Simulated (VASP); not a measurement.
Here is a VASP 6.6.1 calculation.

The input INCAR:

```
SYSTEM = Ag
ALGO     = Normal         ! electronic algorithm
EDIFF    = 1E-6           ! SCF threshold, eV
ENCUT    = 520            ! plane-wave cutoff, eV
GGA      = PE             ! functional
ISIF     = 2              ! what is computed and relaxed
ISMEAR   = 0              ! smearing method
LASPH    = .TRUE.         ! aspherical terms in the spheres
LCHARG   = .FALSE.        ! write CHGCAR
LREAL    = .FALSE.        ! projectors in reciprocal space
LWAVE    = .FALSE.        ! write WAVECAR
NBANDS   = 18             ! bands
NELM     = 100            ! most SCF steps
PREC     = Accurate       ! precision mode
SIGMA    = 0.1            ! smearing width, eV
```

The input KPOINTS:

```
k-points
0
G
  6 6 4
  0 0 0
```

POSCAR

```
Ag
1.0
    2.7367566925      0.0000000000      0.0000000000
   -1.3683783463      2.3701008197      0.0000000000
    0.0000000000      0.0000000000      4.4690887437
Ag
2
Direct
    0.3333333333      0.6666666667      0.2500000000
    0.6666666667      0.3333333333      0.7500000000
```

Potentials or basis: VASP PAW PBE potentials, release 64 (Ag).

Run with:

```console
$ cat potpaw_PBE.64/Ag/POTCAR > POTCAR
$ mpirun -np 1 vasp_std > vasp.out
```

Q: Predict the pressure.

A: 34.9 GPa.

Q: Estimate the band gap on the k mesh.

A: None (metal or under the smearing width).

Stress tensor (GPa, compression positive):
```
35.92  0.00  0.00
 0.00 35.92  0.00
 0.00  0.00 32.85
```

Caveat: the k mesh is coarse (spacing up to 0.44 Å⁻¹), so the values aren't converged; the pressure on the cell as given is tens of GPa.

Cost: the PBE single point behind this (2 atoms in its input) took 6.7 s (wall time) on one MPI rank of Intel Xeon Platinum 8488C (Sapphire Rapids). The host was shared with other jobs.
